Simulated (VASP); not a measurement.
# SrMg (R-3m) in VASP: further runs, part 2 of 2

VASP 6.6.1. Earlier steps stand in the parts before.

## Step 5: Single point, PBEsol

This run uses another cell than the first one, of 40.87 Å³/atom.

Contents of INCAR:

```
SYSTEM = SrMg
PREC = Accurate
ENCUT = 520
EDIFF = 1E-7
ISMEAR = -1
SIGMA = 0.1
LREAL = .False.
LASPH = .True.
NELM = 80
ALGO = Normal
ISIF = 2
LWAVE = .False.
LCHARG = .False.
GGA = PS
NBANDS = 13
```

Contents of KPOINTS:

```
Automatic mesh
0
Gamma
  8 8 8
  0 0 0
```

Contents of POSCAR:

```
SrMg
1.0
    2.0586852281      1.1885829212      5.5680619045
   -2.0586852281      1.1885829212      5.5680619045
    0.0000000000     -2.3771658423      5.5680619045
Sr Mg
1 1
Direct
    0.5000000000      0.5000000000      0.5000000000
    0.0000000000      0.0000000000      0.0000000000
```

Command:

```
cat potpaw_PBE.64/Sr_sv/POTCAR potpaw_PBE.64/Mg/POTCAR > POTCAR
mpirun -np 1 vasp_std > vasp.out
```

Run time: 2.1 min. Hardware: 1 thread of Intel Xeon Platinum 8259CL at 2.50GHz (Skylake/Cascade Lake), shared host; peak memory 0.36 GiB.

It converged, with:

| Item | Value |
| --- | --- |
| Free energy | -3.3231 eV |
| Pressure | -1.0 GPa |
| Band gap on the k mesh | zero (bands 6 and 7 overlap by 0.54 eV) |

Stress tensor (GPa, compression positive):
```
-1.25  0.00  0.00
 0.00 -1.25  0.00
 0.00  0.00 -0.42
```

Levels at points of the mesh, in eV from the Fermi level:
```
           k point  band 2  band 3  band 4  band 5  band 6  band 7  band 8  band 9  band 10  band 11
(0.00, 0.00, 0.00)  -18.12  -18.00  -18.00   -4.53   -0.24    0.60    2.75    2.75     3.98     3.98
(0.50, 0.00, 0.00)  -18.22  -18.08  -18.05   -1.47   -1.40   -0.11    1.72    2.55     2.70     5.08
(0.50, 0.50, 0.00)  -18.22  -18.09  -18.05   -1.95   -0.50    0.12    0.95    2.13     3.52     4.11
(0.50, 0.50, 0.50)  -18.12  -18.00  -18.00   -3.45   -2.75    2.21    2.63    2.63     4.18     4.18
```

Caveat: the PAW data sets were made with another functional, which shifts forces and pressure a little.

## Step 6: Single point, PBEsol

This run uses another cell than the first one, of 41.87 Å³/atom.

Contents of INCAR:

```
PREC = Accurate
ENCUT = 520
EDIFF = 1E-6
ISMEAR = -1
SIGMA = 0.1
LREAL = False
LASPH = True
NELM = 100
ALGO = Normal
ISIF = 2
LWAVE = False
LCHARG = False
GGA = PS
NBANDS = 13
```

Contents of KPOINTS:

```
regular mesh
0
Gamma
  8 8 8
```

Contents of POSCAR:

```
SrMg
1.0
    2.0752882453      1.1981686813      5.6129675688
   -2.0752882453      1.1981686813      5.6129675688
    0.0000000000     -2.3963373625      5.6129675688
Sr Mg
1 1
Direct
    0.5000000000      0.5000000000      0.5000000000
    0.0000000000      0.0000000000      0.0000000000
```

Potentials or basis: VASP PAW PBE potentials, release 64 (Sr_sv, Mg).

Command:

```
cat potpaw_PBE.64/Sr_sv/POTCAR potpaw_PBE.64/Mg/POTCAR > POTCAR
mpirun -np 1 vasp_std > vasp.out
```

OUTCAR:

```text
PREC = Accurate
   ENCUT = 520
   EDIFF = 1E-6
   ISMEAR = -1
   LREAL = False
   LASPH = True
   NELM = 100
   ISIF = 2
   GGA = PS

 ion  position               nearest neighbor table
   1  0.500  0.500  0.500-   2 3.69   2 3.69   2 3.69   2 3.69   2 3.69   2 3.69
   2  0.000  0.000  0.000-   1 3.69   1 3.69   1 3.69   1 3.69   1 3.69   1 3.69

  LATTYP: Found a trigonal (rhomboedric) cell.
 ALAT       =     6.1031003939
 COS(alpha) =     0.7687477069

  Lattice vectors:

 A1 = (   2.0752882453,   1.1981686813,   5.6129675688)
 A2 = (  -2.0752882453,   1.1981686813,   5.6129675688)
 A3 = (   0.0000000000,  -2.3963373625,   5.6129675688)

Analysis of symmetry for initial positions (statically):
=====================================================================
 Subroutine PRICEL returns:
 Original cell was already a primitive cell.

 Routine SETGRP: Setting up the symmetry group for a
 trigonal (rhombohedral) supercell.

 Subroutine GETGRP returns: Found 12 space group operations
 (whereof 12 operations were pure point group operations)
[... 176 lines left out ...]
      4     -16.7652      2.00000
      5      -3.1838      2.00000
      6       1.0554      1.82003
      7       1.8537      0.00688
      8       4.0122      0.00000
      9       4.0123      0.00000
     10       5.2096      0.00000
     11       5.2096      0.00000
     12       7.2608      0.00000
     13       7.5476      0.00000
[... 354 lines left out ...]
  band No.  band energies     occupation
      1     -34.8434      2.00000
      2     -16.8701      2.00000
      3     -16.8641      2.00000
      4     -16.7897      2.00000
      5      -2.1699      2.00000
      6       0.5913      1.99809
      7       2.4270      0.00002
      8       3.0095      0.00000
      9       4.2606      0.00000
     10       4.2766      0.00000
     11       4.9551      0.00000
     12       6.1316      0.00000
     13       7.0728      0.00000

 [... further k-points ...]

------------------------ aborting loop because EDIFF is reached ----------------------------------------

  FORCE on cell =-STRESS in cart. coord.  units (eV):
  Direction    XX          YY          ZZ          XY          YZ          ZX
  --------------------------------------------------------------------------------------
  -------------------------------------------------------------------------------------
  Total       -0.7891233     -0.7891239     -0.4398962      0.0000000     -0.0000000      0.0000000
  in kB      -15.0978560    -15.0978675     -8.4162894      0.0000000     -0.0000000      0.0000000
  external PRESSURE =     -12.8706710 kB  Pullay stress =       0.0000000 kB

 VOLUME and BASIS-vectors are now :
 -----------------------------------------------------------------------------
  energy-cutoff  :      520.00
  volume of cell :       83.74
      direct lattice vectors                 reciprocal lattice vectors
     2.075288245  1.198168681  5.612967569     0.240930387  0.139101171  0.059386292
    -2.075288245  1.198168681  5.612967569    -0.240930387  0.139101171  0.059386292
     0.000000000 -2.396337363  5.612967569     0.000000000 -0.278202342  0.059386292

 POSITION                                       TOTAL-FORCE (eV/Angst)
 -----------------------------------------------------------------------------------
      0.00000      0.00000      8.41945         0.000000     -0.000000      0.000000
      0.00000      0.00000      0.00000        -0.000000      0.000000     -0.000000
 -----------------------------------------------------------------------------------
    total drift:                                0.000000      0.000000     -0.000000

  FREE ENERGIE OF THE ION-ELECTRON SYSTEM (eV)
  ---------------------------------------------------
  free  energy   TOTEN  =        -3.3090676671 eV

  energy  without entropy=       -3.2384783359  energy(sigma->0) =       -3.27377300
```

OSZICAR:

```text
N       E                     dE             d eps       ncg     rms          rms(c)
DAV:   1     0.464391954935E+02    0.46439E+02   -0.52444E+03  1698   0.724E+02
DAV:   2     0.167167347294E+00   -0.46272E+02   -0.45086E+02  2118   0.157E+02
DAV:   3    -0.328987150225E+01   -0.34570E+01   -0.34338E+01  3103   0.319E+01
DAV:   4    -0.335586322930E+01   -0.65992E-01   -0.65963E-01  2109   0.412E+00
DAV:   5    -0.335768009825E+01   -0.18169E-02   -0.18168E-02  2577   0.522E-01    0.154E+01
DAV:   6    -0.331652578883E+01    0.41154E-01   -0.72625E-02  2089   0.125E+00    0.797E+00
DAV:   7    -0.331012281072E+01    0.64030E-02   -0.49124E-02  2188   0.129E+00    0.601E-01
DAV:   8    -0.330900786830E+01    0.11149E-02   -0.61674E-03  2033   0.400E-01    0.201E-01
DAV:   9    -0.330905748471E+01   -0.49616E-04   -0.32066E-04  2397   0.106E-01    0.429E-02
DAV:  10    -0.330906498062E+01   -0.74959E-05   -0.46045E-05  2365   0.274E-02    0.167E-02
DAV:  11    -0.330906783681E+01   -0.28562E-05   -0.24017E-06  2182   0.124E-02    0.101E-02
DAV:  12    -0.330906766705E+01    0.16976E-06   -0.19373E-07  1320   0.303E-03
   1 F= -.33090677E+01 E0= -.32737730E+01  d E =-.705893E-01
```

Wall time 1.7 min (1 thread of Intel Xeon Platinum 8259CL at 2.50GHz (Skylake/Cascade Lake), shared host); peak memory 0.37 GiB.

Results:

| Item | Value |
| --- | --- |
| Free energy | -3.3091 eV |
| Pressure | -1.3 GPa |
| Band gap on the k mesh | zero (bands 6 and 7 overlap by 0.55 eV) |

Stress tensor (GPa, compression positive):
```
-1.51  0.00  0.00
 0.00 -1.51  0.00
 0.00  0.00 -0.84
```

Levels at points of the mesh, in eV from the Fermi level:
```
           k point  band 4  band 5  band 6  band 7  band 8  band 9
(0.00, 0.00, 0.00)  -18.05   -4.47   -0.23    0.57    2.73    2.73
(0.50, 0.00, 0.00)  -18.10   -1.49   -1.38   -0.09    1.71    2.52
(0.50, 0.50, 0.00)  -18.10   -1.93   -0.50    0.13    0.91    2.11
(0.50, 0.50, 0.50)  -18.05   -3.42   -2.73    2.19    2.60    2.60
```

Caveat: the PAW data sets were made with another functional, which shifts forces and pressure a little.

## Step 7: Overview

```tsv
cell	gap on the mesh (eV)	pressure (GPa)
a = 5.903 Å, angles 39.8°, 2 atoms	none	0.2
a = 5.954 Å, angles 39.8°, 2 atoms	none	-0.2
a = 6.005 Å, angles 39.8°, 2 atoms	none	-0.6
a = 6.054 Å, angles 39.8°, 2 atoms	none	-1.0
a = 6.103 Å, angles 39.8°, 2 atoms	none	-1.3
```

Alike in all rows: task single point; level PBEsol; potentials or basis VASP PAW PBE potentials, release 64 (Sr_sv, Mg); no spin polarisation; k mesh 8 × 8 × 8; cutoff (eV) 520; smearing fermi-dirac 0.1 eV.

Caveats: the PAW data sets were made with another functional, which shifts forces and pressure a little.

Total energies depend on the potentials used, so only differences within one code and one set of settings carry meaning.
